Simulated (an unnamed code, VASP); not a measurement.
## Two plane-wave programs on SiC12

Contents of INCAR:

```
  ALGO = Normal
  DIPOL = 0.5 0.5 0.309
  EDIFF = 1E-6
  ENCUT = 520
  GGA = PE
  IDIPOL = 3
  ISIF = 2
  ISMEAR = 0
  ISPIN = 2
  IVDW = 12
  KPAR = 4
  LASPH = True
  LCHARG = False
  LDIPOL = True
  LORBIT = 11
  LREAL = False
  LWAVE = False
  MAGMOM = 0 0 0 0 0 0 0 0 0 0 0 0 2
  NBANDS = 42
  NELM = 150
  PREC = Accurate
  SIGMA = 0.05
```

Contents of KPOINTS:

```
k-points
0
Gamma
  6 8 1
```

File POSCAR:

```
SiC12
1.0
    4.9311586499      0.0000000000      0.0000000000
   -1.2327896625      3.3947778379      0.0000000000
    0.0000000000      0.0000000000     22.3359273566
C Si
12 1
Direct
    0.2500000000      0.0000000000      0.1790836770
    0.7500000000      0.0000000000      0.1790836770
    0.0000000000      0.0000000000      0.2109204464
    0.5000000000      0.0000000000      0.2109204464
    0.0000000000      0.0000000000      0.2746309355
    0.5000000000      0.0000000000      0.2746309355
    0.2500000000      0.0000000000      0.3057016522
    0.7500000000      0.0000000000      0.3057016522
    0.2500000000      0.0000000000      0.3723849422
    0.7500000000      0.0000000000      0.3723849422
    0.0000000000      0.0000000000      0.4000696821
    0.5000000000      0.0000000000      0.4000696821
    0.1666666667      0.5000000000      0.5254282560
```

Input for the unnamed code:

```yaml
crystal:
  lattice:
    - [4.9311586499, 0.0, 0.0]
    - [-1.2327896625, 3.3947778379, 0.0]
    - [0.0, 0.0, 22.3359273566]
  atoms:
    - { symbol: C, position: [0.25, 0.0, 0.179083677] }
    - { symbol: C, position: [0.75, 0.0, 0.179083677] }
    - { symbol: C, position: [0.0, 0.0, 0.2109204464] }
    - { symbol: C, position: [0.5, 0.0, 0.2109204464] }
    - { symbol: C, position: [0.0, 0.0, 0.2746309355] }
    - { symbol: C, position: [0.5, 0.0, 0.2746309355] }
    - { symbol: C, position: [0.25, 0.0, 0.3057016522] }
    - { symbol: C, position: [0.75, 0.0, 0.3057016522] }
    - { symbol: C, position: [0.25, 0.0, 0.3723849422] }
    - { symbol: C, position: [0.75, 0.0, 0.3723849422] }
    - { symbol: C, position: [0.0, 0.0, 0.4000696821] }
    - { symbol: C, position: [0.5, 0.0, 0.4000696821] }
    - { symbol: Si, position: [0.1666666667, 0.5, 0.525428256], spin: 2.0 }
basis:
  ecutwfc: 420
kpoints:
  mp_grid: { grid: [6, 8, 1] }
hamiltonian:
  xc: pbe
  pseudopotentials: { kind: paw, paw: { folder: soft_1 } }
  dispersion: d3bj
scf:
  occupations: { method: gaussian, width: 0.05 }
output:
  forces: true
  eigenvalues: true
  populations: true
magnetization:
  spin_polarized: true
efield:
  axis: 3
  dipole_correction: true
  ramp_width: 0.04
```

Alike in both runs: task single point; functional PBE; dispersion D3(BJ); k mesh 6 × 8 × 1; occupations gaussian, width 0.05 eV; collinear spin.

|  | VASP | unnamed code |
| --- | --- | --- |
| version | VASP 6.6.1 | unnamed code |
| potentials or method | VASP PAW PBE potentials, release 64 (C, Si) | scalar-relativistic, plane waves, PAW |
| plane-wave cutoff (eV) | 520 | 420 |
| valence electrons in the cell | 52 | 52 |

VASP gave:

```
gap on the k mesh at the Fermi level (eV)                     : none
rms of the force components (eV/Å)                            : 1.100
net moment per atom (μB)                                      : 0.01
size of the moment on the site where the two differ most (μB) : 0.00
```

**Question.** Which values does the unnamed code return?

**Answer.** gap on the k mesh at the Fermi level (eV): none; rms of the force components (eV/Å): 1.202; net moment per atom (μB): 0.16; size of the moment on the site where the two differ most (μB): 0.43.

The net moments are unlike, so the other rows may belong to different states. Site moments also hang on the region over which each program counts them. Atom by atom the forces differ by 0.168 eV/Å (rms over components). A gap of «none» marks a metal or a gap that the smearing closes.

Run times:

|  | unnamed code | VASP |
| --- | --- | --- |
| wall time | 100 s | not given |
| run on | 2 threads | 4 cores (one MPI rank each) |
| processor | Intel Xeon Platinum 8488C (Sapphire Rapids) | virtual AMD Turin |
| launch command | `dft run input.yaml --threads 2 --pin off --max-ram 6144MiB --backend cpu --events-out ev --progress --plain --runs-dir out` | `mpirun -np 4 vasp_std > vasp.out` |

Each time is that of a single run on a shared host, so it is rough. A time includes anything else that the run computed. The unnamed code was a development build. These times show the scale of the cost.
